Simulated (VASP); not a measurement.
Here is a VASP 6.6.1 calculation.

INCAR

```
PREC = Accurate ; ENCUT = 520
EDIFF = 1E-7 ; ISMEAR = 0
SIGMA = 0.05 ; LREAL = False
LASPH = True ; NELM = 100
ALGO = Normal ; ISIF = 2
LWAVE = False ; LCHARG = True
LDIPOL = True ; IDIPOL = 3
DIPOL = 0.5 0.5 0.500 ; GGA = PE
LELF = True ; LVHAR = True
LVACPOTAV = True
```

Contents of KPOINTS:

```
regular mesh
0
Gamma
  5 5 1
```

File POSCAR:

```
SnI8
1.0
    6.1200000000      0.0000000000      0.0000000000
    0.0000000000      6.1200000000      0.0000000000
    0.0000000000      0.0000000000     24.1800000000
I Sn
8 1
Direct
    0.7500000000      0.7500000000      0.3101736973
    0.2500000000      0.2500000000      0.3101736973
    0.2500000000      0.7500000000      0.4367245658
    0.7500000000      0.2500000000      0.4367245658
    0.7500000000      0.7500000000      0.5632754342
    0.2500000000      0.2500000000      0.5632754342
    0.2500000000      0.7500000000      0.6898263027
    0.7500000000      0.2500000000      0.6898263027
    0.0000000000      0.0000000000      0.5000000000
```

Potentials or basis: VASP PAW PBE potentials, release 64 (I, Sn_d).

Run with:

```console
$ cat potpaw_PBE.64/I/POTCAR potpaw_PBE.64/Sn_d/POTCAR > POTCAR
$ mpirun -np 1 vasp_std > vasp.out
```

(1) What does it give for the work function of the upper face?

(2) What does it give for the work function of the lower face?

(3) Predict the largest force.

(4) Estimate the band gap on the k mesh.

## Answers

(1) 6.94 eV.

(2) 6.94 eV.

(3) 0.662 eV/Å.

(4) none (metal or under the smearing width).

Run time: the VASP run behind this took 4.4 min on one MPI rank of Intel Xeon 6975P-C (Granite Rapids). The host was shared with other jobs, which can slow a run.
